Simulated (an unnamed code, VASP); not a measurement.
# Cu2O (Cuprite) in two plane-wave programs

Wanted: the spread between two codes on one cell, functional and k mesh. The structure shown comes from an earlier run, which isn't shown and may have moved the atoms alone.

Calculated with the unnamed code; plane waves, with VASP 6.6.1 beside it; LDA.

### Step 1. The structure

The structure is cubic, space group Pn-3m (No. 224). Conventional cell: a = 4.168 Å, b = 4.168 Å, c = 4.168 Å, α = 90.00°, β = 90.00°, γ = 90.00°. Nearest to Cu lie 2 O at 1.80 Å. Nearest to O lie 4 Cu at 1.80 Å. Farther neighbours and most contacts between anions are not listed.

### Step 2. The unnamed code: elastic constants, LDA

The unnamed code runs on its default PAW (the set named soft_2) files.

Elastic constants are differences of stresses under small strains, so they test the stress and the mesh.

Input file input.yaml:

```yaml
crystal:
  lattice:
    - [4.1682714926, 0.0, 0.0]
    - [0.0, 4.1682714926, 0.0]
    - [0.0, 0.0, 4.1682714926]
  atoms:
    - { symbol: Cu, position: [0.25, 0.25, 0.25] }
    - { symbol: Cu, position: [0.25, 0.75, 0.75] }
    - { symbol: Cu, position: [0.75, 0.75, 0.25] }
    - { symbol: Cu, position: [0.75, 0.25, 0.75] }
    - { symbol: O, position: [0.0, 0.0, 0.0] }
    - { symbol: O, position: [0.5, 0.5, 0.5] }
kpoints:
  mp_grid: { grid: [4, 4, 4] }
hamiltonian:
  xc: lda
scf:
  occupations: { method: gaussian, width: 0.02 }
output:
  forces: true
  stress: true
  eigenvalues: true
elastic:
  mode: relaxed_ion
  stencil: two_point
```

Launch:

```sh
$ dft run input.yaml --threads 4 --pin off --max-ram 16384MiB --backend cpu --events-out ev --progress --plain --runs-dir out
```

Numbers of over 12 decimals in the logs are rounded to 6 here.

Output:

```text
Engine: dft, aarch64-unknown-linux-gnu
Pseudopotentials: kind: paw
Pseudopotential: Cu, paw, valence charge 19, recommended cutoff 420 eV (normal), Cu.paw
Pseudopotential: O, paw, valence charge 6, recommended cutoff 420 eV (normal), O.paw
Functional definition: SPW92
  exchange = slater_x
  correlation = pw_c
Crystal: 6 atoms, lattice volume = 72.422 Å³
Basis set: ecut = 420 eV, 1365 PW (Γ)
Bands: 53, of which v1, the nominal top of the filled ones, is band 44 counted from 1 (43 counted from 0)
Symmetry: 48 space group operations
Space group: Pn-3m (ITA 224), of the structure as read, at distance tolerance 4.2e-5 Å
k-points: 10 of 64
Non-local potential: Cu, projectors of the file, l = 0: 3, l = 1: 2, l = 2: 3, l = 3: 1
Non-local potential: O, projectors of the file, l = 0: 2, l = 1: 2, l = 2: 1
PAW form: soft (Blöchl's): semilocal exchange-correlation on the pseudo side does not see the compensation charge
PAW frozen core: Cu, regenerated for the run's functional, and the local potential with it (the file was generated under x = pbe(κ = 0.804, μ = 0.219515), c = pbe(β = 0.066725))
PAW frozen core: O, regenerated for the run's functional, and the local potential with it (the file was generated under x = pbe(κ = 0.804, μ = 0.219515), c = pbe(β = 0.066725))
PAW one-centre angular grid: Cu, 590 points (default); XC on 64 Gauss nodes
PAW one-centre angular grid: O, 110 points (default); XC on 64 Gauss nodes
Initial density: superposition of atomic densities (neutral atoms: chi_scale 0, normalization atom), corrected by the library's trained network
Initial wavefunctions: pseudopotential atomic-orbital guess
Functional: x = slater, c = lda
SCF iter   1: F=—  HF=-27330.652950 eV  |F-HF|=—  |Δ(HF+E_count)|=         —  Δρ=2.32e-2  dr2=2.29e-1  ethr=1.77e-3  ⟨swp⟩=6.2  Hψ=1852  notcnv=0
preconditioner: auto → Resta (q_TF=auto, 2.818 Å⁻¹)  ε∞=10.9  [insulator: Δε(μ)=0.696 eV  Ē_g=10.357 eV  σ=0.020 eV  W_gap=1.00  n_scr=26 (ndim 8)  ℏωp=32.7 eV  f_vac=0.015  D(μ)=0.00/eV (n_scr^D=0)  ε∞_Penn≈10.9]
SCF iter   2: F=—  HF=-27330.614597 eV  |F-HF|=—  |Δ(HF+E_count)|=   3.84e-2  Δρ=1.07e-2  dr2=4.99e-2  ethr=2.60e-4  ⟨swp⟩=2.3  Hψ=932  notcnv=0  defer=33
SCF iter   3: F=—  HF=-27330.596172 eV  |F-HF|=—  |Δ(HF+E_count)|=   1.84e-2  Δρ=5.04e-3  dr2=8.69e-3  ethr=5.67e-5  ⟨swp⟩=2.5  Hψ=937  notcnv=0  defer=33
SCF iter   4: F=—  HF=-27330.594506 eV  |F-HF|=—  |Δ(HF+E_count)|=   1.67e-3  Δρ=1.85e-3  dr2=1.17e-3  ethr=9.87e-6  ⟨swp⟩=2.3  Hψ=729  notcnv=0  defer=33
SCF iter   5: F=—  HF=-27330.594169 eV  |F-HF|=—  |Δ(HF+E_count)|=   3.37e-4  Δρ=3.06e-4  dr2=5.15e-5  ethr=1.33e-6  ⟨swp⟩=2.4  Hψ=706  notcnv=0  defer=33
SCF iter   6: F=—  HF=-27330.594145 eV  |F-HF|=—  |Δ(HF+E_count)|=   2.35e-5  Δρ=7.18e-5  dr2=1.54e-6  ethr=5.85e-8  ⟨swp⟩=2.0  Hψ=743  notcnv=0  defer=33
SCF iter   7: F=—  HF=-27330.594156 eV  |F-HF|=—  |Δ(HF+E_count)|=   1.10e-5  Δρ=3.00e-5  dr2=3.37e-7  ethr=1.75e-9  ⟨swp⟩=2.1  Hψ=793  notcnv=0  defer=33
SCF iter   8: F=—  HF=-27330.594156 eV  |F-HF|=—  |Δ(HF+E_count)|=   2.46e-8  Δρ=3.05e-6  dr2=6.72e-9  ethr=3.82e-10  ⟨swp⟩=2.0  Hψ=788  notcnv=0  defer=33
SCF iter   9: F=—  HF=-27330.594156 eV  |F-HF|=—  |Δ(HF+E_count)|=  4.33e-10  Δρ=7.76e-7  dr2=3.91e-10  ethr=7.64e-12  ⟨swp⟩=2.6  Hψ=821  notcnv=0  defer=33
SCF iter  10: F=—  HF=-27330.594156 eV  |F-HF|=—  |Δ(HF+E_count)|=  1.46e-11  Δρ=1.03e-7  dr2=6.43e-12  ethr=4.45e-13 (applied; sched 1.00e-12)  ⟨swp⟩=1.8  Hψ=627  notcnv=0  defer=33
[...]
SCF 1 converged in 14 iterations: F = -27330.594156 eV  dr2 = 1.91e-14
  greatest PAW one-centre occupation: 1.000 electrons in one spin orbital (limit 2), on the Cu atom at site 0 (counted from 0), in its partial waves of l = 0
Crystal: 6 atoms, lattice volume = 72.277 Å³
Symmetry: 16 space group operations
k-points: 18 of 64
Initial density: handed on by an earlier stage of this run
Initial wavefunctions: those handed on with the density
[...]
SCF 8 converged in 15 iterations: F = -27330.593933 eV  dr2 = 1.10e-14
relax step   1: F+E_penalty+E_count = -27330.59393292 eV  Δ(F+E_penalty+E_count) = +0.000e0 eV  max|allowed force component| = 3.668e-2 eV/Å  Δτ_max = 0.0000 Å  (15 SCF iters, accepted)
[...]
SCF iter   8: F=—  HF=-27330.594006 eV  |F-HF|=—  |Δ(HF+E_count)|=  9.02e-10  Δρ=1.85e-6  dr2=1.35e-9  ethr=5.59e-12  ⟨swp⟩=2.3  Hψ=1717  notcnv=0  defer=62
SCF iter   9: F=—  HF=-27330.594006 eV  |F-HF|=—  |Δ(HF+E_count)|=  3.42e-10  Δρ=4.13e-7  dr2=7.05e-11  ethr=1.53e-12  ⟨swp⟩=2.0  Hψ=1459  notcnv=0  defer=62
SCF iter  10: F=—  HF=-27330.594006 eV  |F-HF|=—  |Δ(HF+E_count)|=  3.64e-12  Δρ=1.44e-7  dr2=9.21e-12  ethr=8.01e-14 (applied; sched 1.00e-12)  ⟨swp⟩=2.2  Hψ=1591  notcnv=0  defer=69
SCF iter  11: F=—  HF=-27330.594006 eV  |F-HF|=—  |Δ(HF+E_count)|=  7.28e-12  Δρ=6.88e-8  dr2=2.16e-12  ethr=1.05e-14 (applied; sched 1.00e-12)  ⟨swp⟩=2.0  Hψ=1475  notcnv=0  defer=70
SCF iter  12: F=—  HF=-27330.594006 eV  |F-HF|=—  |Δ(HF+E_count)|=  3.64e-12  Δρ=3.75e-8  dr2=8.54e-13  ethr=2.46e-15 (applied; sched 1.00e-12)  ⟨swp⟩=2.0  Hψ=1813  notcnv=0  defer=70
SCF iter  13: F=—  HF=-27330.594006 eV  |F-HF|=—  |Δ(HF+E_count)|=  7.28e-12  Δρ=1.35e-8  dr2=1.18e-13  ethr=9.70e-16 (applied; sched 1.00e-12)  ⟨swp⟩=1.2  Hψ=1057  notcnv=0  defer=70
SCF iter  14: F=-27330.594006 eV  HF=-27330.594006 eV  |F-HF|=3.64e-12  |Δ(HF+E_count)|=    0.00e0  Δρ=2.45e-9  dr2=4.08e-15  ethr=1.00e-12  ⟨swp⟩=3.0  Hψ=2892  notcnv=0
SCF 9 converged in 14 iterations: F = -27330.594006 eV  dr2 = 4.08e-15
relax step   2: F+E_penalty+E_count = -27330.59400582 eV  Δ(F+E_penalty+E_count) = -7.290e-5 eV  max|allowed force component| = 1.420e-8 eV/Å  Δτ_max = 0.0020 Å  (14 SCF iters, accepted)
iter 1 solved again at ethr=1.00e-12 eV; its pass at ethr=3.10e-3 eV (dr2=4.57e-14 eV) is discarded
SCF iter   1: F=—  HF=-27330.594006 eV  |F-HF|=—  |Δ(HF+E_count)|=         —  Δρ=2.46e-9  dr2=4.07e-15  ethr=1.00e-12  ⟨swp⟩=2.1  Hψ=4384  notcnv=0
SCF iter   2: F=-27330.594006 eV  HF=-27330.594006 eV  |F-HF|=1.09e-11  |Δ(HF+E_count)|=  7.28e-12  Δρ=3.14e-9  dr2=3.73e-15  ethr=1.00e-12  ⟨swp⟩=4.3  Hψ=3847  notcnv=0
SCF 10 converged in 2 iterations: F = -27330.594006 eV  dr2 = 3.73e-15
SCF converged after 14 iterations
Free energy (F): -27330.594156 eV
Harris-Foulkes:  -27330.594156 eV  (|F-HF|=1.09e-11)
Internal energy: -27330.594156 eV  (E = F + TS)
E sigma→0 (E₀):  -27330.594156 eV
Fermi energy:    12.076023 eV
--- Per-component energies (eV) ---
  E_band       = -1773.184942
  E_kinetic    = 1548.525773
  E_local      = -19287.274843  (includes V_loc(G=0)·N_el)
  E_nonlocal   = 1692.979273
  E_hartree    = 8405.621890
  E_xc         = -496.166827
  E_vxc        = -641.873679  (∫ρ·V_xc dr)
  E_paw        = -6676.435078  (= ΣΔE_a)
  E_vpaw       = -1896.791276  (= ΣTr[D̂ρ^β])
  E_aug_tail   = 0.006007  (compensation charges beyond the density's cutoff)
  E_ewald      = -12519.842835
  E_core_change = 1.992483  (= ΣΔE_core)
  E_smearing   = -0.000000  (= −TS)
  E_closure    = 0.000000  (closes the sum)
  Σ components = -27330.594156   (vs F -27330.594156, Δ=0.00e0)
--- Forces (eV/Å), atoms counted from 1 ---
  atom   1  Cu     0.00000000     0.00000000     0.00000000
  atom   2  Cu     0.00000000    -0.00000000    -0.00000000
  atom   3  Cu     0.00000000    -0.00000000     0.00000000
  atom   4  Cu     0.00000000    -0.00000000     0.00000000
  atom   5  O     -0.00000000    -0.00000000     0.00000000
  atom   6  O      0.00000000    -0.00000000    -0.00000000
  max |Σ_I F_I| component: 1.16e-18 eV/Å
--- Stress (GPa, compression-positive) ---
       -0.005477       0.000000       0.000000
        0.000000      -0.005477       0.000000
        0.000000       0.000000      -0.005477
  P = ⅓ Tr σ = -0.0055 GPa (-0.055 kbar)
--- Band table (eV; the first three rows and the last of 10) ---
  k-point 0: bands = [... 40 lower, 10.0100, 11.7239, 11.7239, 11.7239, 12.4275, 12.6851, 12.6851, 19.9699, ... 5 higher]
  k-point 1: bands = [... 40 lower, 10.0194, 10.1621, 11.5544, 11.5544, 12.9590, 13.6897, 14.3261, 18.7692, ... 5 higher]
  k-point 2: bands = [... 40 lower, 10.4210, 10.4210, 11.2709, 11.2709, 14.1458, 14.1458, 15.8949, 15.8949, ... 5 higher]
  k-point 9: bands = [... 40 lower, 10.6459, 11.0995, 11.0995, 11.0995, 14.0312, 14.0312, 14.0312, 16.7998, ... 5 higher]
--- Elastic constants: 2 strain directions × 2 members + reference (group order 48) ---
  dense FFT box of the reference and of every strained cell: 30×30×30
  strains applied: 11, 23; error gains: componentwise 1.00 (the most a stress slope's error grows in a printed constant), spectral 1.73 (1 for all six strains in a standard setting)
  C = ∂σ_k/∂η_j (tension-positive GPa; Voigt order 11 22 33 23 13 12):
       158.801    141.820    141.820     -0.000     -0.000     -0.000
       141.820    158.801    141.820     -0.000     -0.000     -0.000
       141.820    141.820    158.801     -0.000     -0.000     -0.000
        -0.000     -0.000     -0.000      2.786      0.000      0.000
        -0.000     -0.000      0.000     -0.000      2.786      0.000
        -0.000      0.000      0.000      0.000     -0.000      2.786
  reference stress σ⁰ (GPa):      0.005      0.005      0.005     -0.000     -0.000     -0.000
  C* (energy form; C + prestress term) asymmetry max|C*_kj − C*_jk| = 2.842e-14 GPa — a small one proves nothing (zero by symmetry where the batch's group is 432, −43m or m−3m); a large one is finite-difference/SCF noise where every solve meets its electron count
  moduli (Voigt/Reuss/Hill, GPa): K = 147.48/147.48/147.48   G = 5.07/3.81/4.44   E = 13.18   ν = 0.485
  mechanically stable: yes (min eigenvalue of sym C = 2.79 GPa)
  strain η (Voigt 11):  stress-route row diagonal C_11 = 158.80 GPa, energy-path curvature d²(F+E_count+ΔE)/dδ²/Ω₀ = 158.93 GPa
         δ    σ_11 (GPa)             F (eV)   n_scf  n_hpsi   n_pw
    -2.000e-3      -0.3122      -27330.5938573      10   17746   1430   relax 0 steps, max|allowed force component| 3.12e-17 eV/Å
     2.000e-3       0.3230      -27330.5940070       9   17407   1452   relax 0 steps, max|allowed force component| 1.39e-17 eV/Å
  strain η (Voigt 23):  stress-route row diagonal C_44 = 2.79 GPa, energy-path curvature d²(F+E_count+ΔE)/dδ²/Ω₀ = 4.33 GPa
         δ    σ_23 (GPa)             F (eV)   n_scf  n_hpsi   n_pw
    -2.000e-3      -0.0056      -27330.5940058       2    8648   1432   relax 3 steps, max|allowed force component| 6.73e-8 eV/Å
     2.000e-3       0.0056      -27330.5940058       2    8567   1432   relax 2 steps, max|allowed force component| 1.42e-8 eV/Å
```

The job ended after 11 s (4 threads of Arm Neoverse V2, shared host; peak memory 0.43 GiB).

(Part 1 of 2 ends here.)

[Lines on the potential files, build, host, timing and source positions are cut from VASP's logs without a mark.]

[Logs are printed without paths, hosts, clocks, repeated set-up lines and the standing remarks that a program may print on its own settings, such as how far it seeks lower states.]

[Hosts, paths, dates, database ids (printed as entryN), source tags and the programs' standing remarks are cut or masked in the printed files.]

[VASP runs that did not converge can be left out without a line of their own.]
